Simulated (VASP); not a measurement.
Energy against volume of SrTe (rock salt). All values below come from RPBE GGA, VASP's PBE PAW potentials (set 64) (plane waves; VASP).

```json
[
 {"V (Å³/atom)": "37.292", "E (eV/atom)": "-3.85523"},
 {"V (Å³/atom)": "38.482", "E (eV/atom)": "-3.86630"},
 {"V (Å³/atom)": "39.673", "E (eV/atom)": "-3.86982"},
 {"V (Å³/atom)": "40.863", "E (eV/atom)": "-3.86688"},
 {"V (Å³/atom)": "42.053", "E (eV/atom)": "-3.85839"}
]
```

Fit a third-order Birch-Murnaghan equation of state.

The volume per atom is 39.70 Å³/atom. The bulk modulus is 28.9 GPa. The pressure derivative of the bulk modulus is 4.16 and the lattice constant a is 0.6823 nm.

Measured: bulk modulus 39.5 GPa (computed value off by -26.9 %), a 6.659 Å (computed value too large), as given by S. C. Rakesh Roshan et al., ACS Applied Energy Materials (2021), arXiv:2110.13857. The calculation is for a static lattice, while the measured bulk modulus, a hold thermal and zero-point effects, which are part of the difference.

The compound is SrTe in the rock salt structure. It was relaxed first, which changed the volume by +7 %.
